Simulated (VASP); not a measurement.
Here is a VASP 6.6.1 calculation.

File INCAR:

```
PREC     = Accurate       # precision mode
ENCUT    = 520            # plane-wave cutoff, eV
EDIFF    = 1E-6           # SCF threshold, eV
ISMEAR   = -1             # smearing method
SIGMA    = 0.05           # smearing width, eV
LREAL    = F              # projectors in reciprocal space
LASPH    = T              # aspherical terms in the spheres
NELM     = 100            # most SCF steps
ALGO     = Normal         # electronic algorithm
ISIF     = 2              # what is computed and relaxed
LWAVE    = F              # write WAVECAR
LCHARG   = F              # write CHGCAR
GGA      = RE             # functional
NBANDS   = 16             # bands
```

Contents of KPOINTS:

```
Automatic mesh
0
Gamma
  8 8 8
```

File POSCAR:

```
ZnSe
1.0
    0.0000000000      2.8937512189      2.8937512189
    2.8937512189      0.0000000000      2.8937512189
    2.8937512189      2.8937512189      0.0000000000
Se Zn
1 1
Direct
    0.7500000000      0.7500000000      0.7500000000
    0.0000000000      0.0000000000      0.0000000000
```

Potentials or basis: VASP PAW PBE potentials, release 64 (Se, Zn).

Command:

```sh
$ cat potpaw_PBE.64/Se/POTCAR potpaw_PBE.64/Zn/POTCAR > POTCAR
$ mpirun -np 1 vasp_std > vasp.out
```

**Question.** What does it give for the pressure?

**Answer.** 0.2 GPa.

**Question.** Estimate the band gap on the k mesh.

**Answer.** 1.16 eV, direct.

Caveat: the PAW data sets were made with another functional, which shifts forces and pressure a little.

**The experiment to reproduce.**

“Alloy Disordering Effects on the Thermal Conductivity and Energy Gap Temperature Dependence of Cd1−xZnxSe Ternary Crystals Grown by the Bridgman Method”, 2023, pmc:10253836 reports, for a bulk crystal of ZnSe at 300 K: band gap 2.695 ± 0.003 eV (an exciton energy, a little under the gap).

Against the measured gap of ZnSe, 2.695 eV (an exciton energy, a little under the gap; 300 K; “Alloy Disordering Effects on the Thermal Conductivity and Energy Gap Temperature Dependence of Cd1−xZnxSe Ternary Crystals Grown by the Bridgman Method”, 2023, pmc:10253836), the calculated 1.16 eV is off by -1.53 eV. So large a miss can be the level of theory's own, or it may mean another phase, state or a wrong row. Spin-orbit coupling on Se is left out. The value is that of revPBE, without temperature or zero-point motion. Semilocal functionals fall short of measured gaps as a rule.

Run time: the revPBE single point behind this (2 atoms in its input) took 23 s of wall time on one MPI rank of Intel Xeon Platinum 8488C (Sapphire Rapids). The host was shared with other jobs, which can slow a run.
